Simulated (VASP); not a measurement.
# BaAlGe (Amm2) in VASP: electric field gradients with LDA

Aim: the electric field gradients of BaAlGe with LDA.

All numbers are computed with VASP 6.6.1; they aren't measurements. Logs are shortened: lines on timing, memory, paths and dates and some standing lists are left out, and cuts for length are marked.

## 1. The cell of the first run

Symmetry: Amm2, No. 38, orthorhombic system. Conventional cell: a = 5.228 Å, b = 4.353 Å, c = 7.539 Å, α = 90.00°, β = 90.00°, γ = 90.00°. Within 4.7 Å of Ba (site symmetry mm2) lie 6 Al at 3.55 to 3.79 Å and 6 Ge at 3.55 to 3.79 Å and 6 Ba at 4.35 Å. Al (site symmetry mm2) has 3 Ge at 2.06 to 2.77 Å within 2.8 Å. Within 2.8 Å of Ge (site symmetry mm2) lie 3 Al at 2.06 to 2.77 Å.

## 2. Electric field gradients, LDA (shortest bond scaled by 0.82)

The input, INCAR:

```
PREC = Accurate
ENCUT = 520
EDIFF = 1E-8
ISMEAR = -1
SIGMA = 0.05
LREAL = False
LASPH = True
NELM = 60
ALGO = Normal
ISIF = 2
LWAVE = False
LCHARG = False
LEFG = True
NBANDS = 20
```

The input, KPOINTS:

```
Automatic mesh
0
Gamma
  8 8 6
```

The input, POSCAR:

```
BaAlGe
1.0
    4.3526167746      0.0000000000      0.0000000000
   -2.1763083873      3.7694766997      0.0000000000
    0.0000000000      0.0000000000      5.2277673000
Ba Al Ge
1 1 1
Direct
    0.0000000000      0.0000000000      0.0000000000
    0.6366666667      0.2733333333      0.5000000000
    0.3633333333      0.7266666667      0.5000000000
```

Potentials or basis: VASP PAW LDA potentials, release 64 (Ba_sv, Al, Ge_d).

The run is started by

```
cat potpaw_LDA.64/Ba_sv/POTCAR potpaw_LDA.64/Al/POTCAR potpaw_LDA.64/Ge_d/POTCAR > POTCAR
mpirun -np 1 vasp_std > vasp.out
```

OUTCAR:

```text
PREC = Accurate
   ENCUT = 520
   EDIFF = 1E-8
   ISMEAR = -1
   LREAL = False
   LASPH = True
   NELM = 60
   ISIF = 2

 ion  position               nearest neighbor table
   1  0.000  0.000  0.000-   2 3.55   3 3.55   2 3.55   3 3.55   2 3.55   2 3.55   3 3.55   3 3.55
                             2 3.79   2 3.79   3 3.79   3 3.79
   2  0.637  0.273  0.500-   3 2.06   3 2.77   3 2.77   1 3.55   1 3.55   1 3.55   1 3.55   1 3.79
                             1 3.79
   3  0.363  0.727  0.500-   2 2.06   2 2.77   2 2.77   1 3.55   1 3.55   1 3.55   1 3.55   1 3.79
                             1 3.79

  LATTYP: Found a hexagonal cell.
 ALAT       =     4.3526167746
 C/A-ratio  =     1.2010630778

  Lattice vectors:

 A1 = (   4.3526167746,   0.0000000000,   0.0000000000)
 A2 = (  -2.1763083873,   3.7694766997,   0.0000000000)
 A3 = (   0.0000000000,   0.0000000000,   5.2277673000)

Analysis of symmetry for initial positions (statically):
=====================================================================
 Subroutine PRICEL returns:
 Original cell was already a primitive cell.

 Routine SETGRP: Setting up the symmetry group for a
 hexagonal supercell.

 Subroutine GETGRP returns: Found  4 space group operations
 (whereof  4 operations were pure point group operations)
 out of a pool of 24 trial point group operations.

The static configuration has the point symmetry C_2v.

Analysis of symmetry for dynamics (positions and initial velocities):
=====================================================================
 Subroutine PRICEL returns:
 Original cell was already a primitive cell.

 Routine SETGRP: Setting up the symmetry group for a
 hexagonal supercell.

 Subroutine GETGRP returns: Found  4 space group operations
 (whereof  4 operations were pure point group operations)
 out of a pool of 24 trial point group operations.

The dynamic configuration has the point symmetry C_2v.

 Subroutine INISYM returns: Found  4 space group operations
 (whereof  4 operations are pure point group operations),
 and found     1 'primitive' translations

----------------------------------------------------------------------------------------

                                     Primitive cell

  volume of cell :      85.7724

  direct lattice vectors                    reciprocal lattice vectors
     4.352616775  0.000000000  0.000000000     0.229746852  0.132644407  0.000000000
    -2.176308387  3.769476700  0.000000000     0.000000000  0.265288813  0.000000000
     0.000000000  0.000000000  5.227767300     0.000000000  0.000000000  0.191286249

  length of vectors
     4.352616775  4.352616775  5.227767300     0.265288813  0.265288813  0.191286249

  position of ions in fractional coordinates (direct lattice)
     0.000000000  0.000000000  0.000000000
     0.636666667  0.273333333  0.500000000
     0.363333333  0.726666667  0.500000000

  ion indices of the primitive-cell ions
   primitive index   ion index
                 1           1
                 2           2
                 3           3

----------------------------------------------------------------------------------------

 KPOINTS: Automatic mesh

Automatic generation of k-mesh.
 Grid dimensions read from file:
 generate k-points for:    8    8    6

 Generating k-lattice:

  Cartesian coordinates                     Fractional coordinates (reciprocal lattice)
     0.028718356  0.016580551  0.000000000     0.125000000 -0.000000000  0.000000000
     0.000000000  0.033161102  0.000000000     0.000000000  0.125000000  0.000000000
     0.000000000  0.000000000  0.031881042     0.000000000  0.000000000  0.166666667

  Length of vectors
     0.033161102  0.033161102  0.031881042

  Shift w.r.t. Gamma in fractional coordinates (k-lattice)
     0.000000000  0.000000000  0.000000000

 Subroutine IBZKPT returns following result:
 ===========================================

 Found     84 irreducible k-points:

 Following reciprocal coordinates:
            Coordinates               Weight
  0.000000  0.000000  0.000000      1.000000
  0.125000  0.000000  0.000000      4.000000
  0.000000  0.125000  0.000000      2.000000
  0.250000  0.000000  0.000000      4.000000
  0.000000  0.250000  0.000000      2.000000
  0.375000  0.000000  0.000000      4.000000
[... 16 lines left out ...]
  0.125000  0.000000  0.166667      8.000000
  0.000000  0.125000  0.166667      4.000000
 [... further k-points ...]
   k-points           NKPTS =     84   k-points in BZ     NKDIM =     84   number of bands    NBANDS=     20
   number of dos      NEDOS =    301   number of ions     NIONS =      3
   total plane-waves  NPLWV =  40960
   dimension x,y,z NGX =    32 NGY =   32 NGZ =   40
   dimension x,y,z NGXF=    64 NGYF=   64 NGZF=   80
   ions per type =               1   1   1
   NGX,Y,Z   is equivalent  to a cutoff of  12.22, 12.22, 12.72 a.u.
   NGXF,Y,Z  is equivalent  to a cutoff of  24.44, 24.44, 25.44 a.u.
 SYSTEM =  unknown system
   PREC   = accura    normal or accurate (medium, high low for compatibility)
   ISTART =      0    job   : 0-new  1-cont  2-samecut
   ICHARG =      2    charge: 1-file 2-atom 10-const
   ISPIN  =      1    spin polarized calculation?
   LNONCOLLINEAR =      F non collinear calculations
   LSORBIT =      F    spin-orbit coupling
   LASPH  =      T    aspherical Exc in radial PAW
   ENCUT  =  520.0 eV  38.22 Ry    6.18 a.u.   8.09  8.09  9.72*2*pi/ulx,y,z
   NELM   =     60;   NELMIN=  2; NELMDL= -5     # of ELM steps
   EDIFF  = 0.1E-07   stopping-criterion for ELM
   LREAL  =      F    real-space projection
   EDIFFG = 0.1E-06   stopping-criterion for IOM
   NSW    =      0    number of steps for IOM
   IBRION =     -1    ionic relax: 0-MD 1-quasi-New 2-CG
   NFREE  =      0    steps in history (QN), initial steepest desc. (CG)
   ISIF   =      2    stress and relaxation
   ISYM   =      2    0-nonsym 1-usesym 2-fastsym
   POTIM  = 0.5000    time-step for ionic-motion
   TEBEG  =    0.0;   TEEND  =   0.0 temperature during run
   PSTRESS=    0.0 pullay stress
   NELECT =      27.0000    total number of electrons
   NUPDOWN=      -1.0000    fix difference up-down
   EMIN   =  10.00;   EMAX   =-10.00  energy-range for DOS
   EFERMI =   0.00;   METHOD = LEGACY
   ISMEAR =    -1;   SIGMA  =   0.05  broadening in eV -4-tet -1-fermi 0-gaus
   EFERMI_NEDOS =   21; number of points for ismear=-14 and -15
   IALGO  =     38    algorithm
   IMIX   =      4    mixing-type and parameters
     AMIX     =   0.40;   BMIX     =  1.00
     AMIX_MAG =   1.60;   BMIX_MAG =  1.00
  volume/ion in A,a.u.               =      28.59       192.94
  Fermi-wavevector in a.u.,A,eV,Ry     =   1.113645  2.104484 16.874021  1.240206
  Thomas-Fermi vector in A             =   2.250232
   LORBIT       =      0    0 simple, 1 ext, 2 COOP (PROOUT), +10 PAW based schemes
   GGA     = CA    functional components
   LHFCALC =     F    Hartree Fock is set to
   AEXX    =    0.0000 exact exchange contribution
   IVDW    =     0    specifies the selected vdW correction
   LEPSILON=     F    determine dielectric tensor
   LRPA    =     F    only Hartree local field effects (RPA)
 non-spin polarized calculation
  energy-cutoff  :      520.00
  volume of cell :       85.77
 maximum number of plane-waves:      2332
   NGX = 17   NGY = 17   NGZ = 19

 number of electron      27.0000017 magnetization

 Free energy of the ion-electron system (eV)
  ---------------------------------------------------
  ext. energy  EPLUGINS =         0.00000000
  ---------------------------------------------------
  free energy    TOTEN  =       -11.99491596 eV

  energy without entropy =      -11.97710588  energy(sigma->0) =      -11.98601092

 E-fermi :   3.8331     XC(G=0):  -9.4358

 val. band max:        3.8322810674   @ k =   0.3750   0.2500   0.1667
 cond. band min:       3.8340455729   @ k =  -0.2500   0.1250   0.0000
 fundamental gap:      0.0017645055
 Fermi energy:         3.8331231716

 k-point     1 :       0.0000    0.0000    0.0000
  band No.  band energies     occupation
      1     -24.0720      2.00000
      2     -20.6314      2.00000
      3     -20.5618      2.00000
      4     -20.5411      2.00000
      5     -20.4842      2.00000
      6     -20.4830      2.00000
[... 12 lines left out ...]
     19       7.7763      0.00000
     20       7.9015      0.00000

 k-point     2 :       0.1250    0.0000    0.0000
  band No.  band energies     occupation
      1     -24.0659      2.00000
      2     -20.6312      2.00000
      3     -20.5617      2.00000
      4     -20.5412      2.00000
      5     -20.4840      2.00000
      6     -20.4832      2.00000
[... 12 lines left out ...]
     19       7.5001      0.00000
     20       7.6583      0.00000

 k-point     3 :       0.0000    0.1250    0.0000
  band No.  band energies     occupation
      1     -24.0660      2.00000
      2     -20.6312      2.00000
      3     -20.5614      2.00000
      4     -20.5413      2.00000
      5     -20.4842      2.00000
      6     -20.4831      2.00000
[... 12 lines left out ...]
     19       7.1924      0.00000
     20       7.4321      0.00000

 k-point     4 :       0.2500    0.0000    0.0000
  band No.  band energies     occupation
      1     -24.0510      2.00000
      2     -20.6308      2.00000
      3     -20.5615      2.00000
      4     -20.5413      2.00000
      5     -20.4835      2.00000
      6     -20.4833      2.00000
[... 12 lines left out ...]
     19       7.4684      0.00000
     20       8.0032      0.00000

 k-point     5 :       0.0000    0.2500    0.0000
  band No.  band energies     occupation
      1     -24.0513      2.00000
      2     -20.6306      2.00000
      3     -20.5605      2.00000
      4     -20.5417      2.00000
      5     -20.4841      2.00000
      6     -20.4832      2.00000
[... 12 lines left out ...]
     19       6.9335      0.00000
     20       7.6564      0.00000
[... 353 lines left out ...]
      6     -20.4832      2.00000
[... 12 lines left out ...]
     19       8.4263      0.00000
     20      10.3030      0.00000

 k-point    22 :       0.0000    0.0000    0.1667
  band No.  band energies     occupation
      1     -24.0712      2.00000
      2     -20.6314      2.00000
      3     -20.5618      2.00000
      4     -20.5411      2.00000
      5     -20.4842      2.00000
      6     -20.4831      2.00000
[... 12 lines left out ...]
     19       7.3059      0.00000
     20       8.2685      0.00000

 k-point    23 :       0.1250    0.0000    0.1667
  band No.  band energies     occupation
      1     -24.0651      2.00000
      2     -20.6312      2.00000
      3     -20.5617      2.00000
      4     -20.5412      2.00000
      5     -20.4839      2.00000
      6     -20.4832      2.00000
[... 12 lines left out ...]
     19       7.5263      0.00000
     20       7.8691      0.00000

 k-point    24 :       0.0000    0.1250    0.1667
  band No.  band energies     occupation
      1     -24.0652      2.00000
      2     -20.6312      2.00000
      3     -20.5614      2.00000
      4     -20.5413      2.00000
      5     -20.4842      2.00000
      6     -20.4831      2.00000
[... 12 lines left out ...]
     19       7.6175      0.00000
     20       7.9394      0.00000

 [... further k-points ...]
[... 5 lines left out ...]
  --------------------------------------------------------------------------------------
  -------------------------------------------------------------------------------------
  Total       -1.9877204      7.3330257     -1.8251359      0.0000000      0.0000000      0.0000000
  in kB      -37.1294168    136.9764942    -34.0924372      0.0000000      0.0000000      0.0000000
  external PRESSURE =      21.9182134 kB  Pullay stress =       0.0000000 kB

 VOLUME and BASIS-vectors are now :
 -----------------------------------------------------------------------------
  energy-cutoff  :      520.00
  volume of cell :       85.77
      direct lattice vectors                 reciprocal lattice vectors
     4.352616775  0.000000000  0.000000000     0.229746852  0.132644407  0.000000000
    -2.176308387  3.769476700  0.000000000     0.000000000  0.265288813  0.000000000
     0.000000000  0.000000000  5.227767300     0.000000000  0.000000000  0.191286249

 POSITION                                       TOTAL-FORCE (eV/Angst)
 -----------------------------------------------------------------------------------
      0.00000      0.00000      0.00000         0.000000     -0.029002      0.000000
      2.17631      1.03032      2.61388        -0.000000      6.295855      0.000000
     -0.00000      2.73915      2.61388         0.000000     -6.266853      0.000000
 -----------------------------------------------------------------------------------
    total drift:                                0.000002      0.000862      0.000000

  FREE ENERGIE OF THE ION-ELECTRON SYSTEM (eV)
  ---------------------------------------------------
  free  energy   TOTEN  =       -11.9949159604 eV

  energy  without entropy=      -11.9771058841  energy(sigma->0) =      -11.98601092

 Electric field gradients (V/A^2)
---------------------------------------------------------------------
 ion       V_xx      V_yy      V_zz      V_xy      V_xz      V_yz
---------------------------------------------------------------------
   1     -13.311    26.167   -12.856    -0.000     0.000    -0.000
   2      27.530   -34.861     7.331     0.000     0.000    -0.000
   3      40.658   -59.560    18.902    -0.001    -0.000     0.000
---------------------------------------------------------------------

 Electric field gradients after diagonalization (V/A^2)
 (convention: |V_zz| > |V_xx| > |V_yy|)
----------------------------------------------------------------------
 ion       V_xx      V_yy      V_zz     asymmetry (V_yy - V_xx)/ V_zz
----------------------------------------------------------------------
   1     -13.311   -12.856    26.167       0.017
   2      27.530     7.331   -34.861       0.579
   3      40.658    18.902   -59.560       0.365
----------------------------------------------------------------------

           NMR quadrupolar parameters

 Cq : quadrupolar parameter    Cq=e*Q*V_zz/h
 eta: asymmetry parameters     (V_yy - V_xx)/ V_zz
 Q  : nuclear electric quadrupole moment in mb (millibarn)
----------------------------------------------------------------------
 ion       Cq(MHz)       eta       Q (mb)
----------------------------------------------------------------------
   1       0.063       0.017       1.000
   2      -0.084       0.579       1.000
   3      -0.144       0.365       1.000
----------------------------------------------------------------------
```

Wall time 47 s (1 thread of Intel Xeon 6975P-C (Granite Rapids), shared host); peak memory 0.28 GiB.

Results:

```
Free energy                             : -11.9949 eV
Pressure                                : 2.2 GPa
Largest force                           : 6.296 eV/Å
Band gap on the k mesh                  : zero (an odd number of electrons rules out a gap without spin polarisation)
Largest electric field gradient by atom : Ba +26.2; Al -34.9; Ge -59.6 V/Å²
```

Forces on the atoms (eV/Å):
```
Ba   0.000 -0.029  0.000
Al   0.000  6.296  0.000
Ge   0.000 -6.267  0.000
```

Stress tensor (GPa, compression positive):
```
-3.71  0.00  0.00
 0.00 13.70  0.00
 0.00  0.00 -3.41
```

Electric field gradients, principal values (V/Å²):
| atom | least | middle | greatest (by size) |
| --- | --- | --- | --- |
| 1 Ba | -12.856 | -13.311 | 26.167 |
| 2 Al | 7.331 | 27.530 | -34.861 |
| 3 Ge | 18.902 | 40.658 | -59.560 |

Caveat: the cell differs from its parent crystal (shortest bond scaled by 0.82); the stress differs along the axes, from -4 to 14 GPa; without QUAD_EFG the Cq values of the log hold for a quadrupole moment of 1 mb, not for the nuclei; spin-orbit coupling is left out, which moves the levels of the heavy elements; forces of over 1 eV/Å act on the atoms, so gaps and moduli don't describe the material at rest.
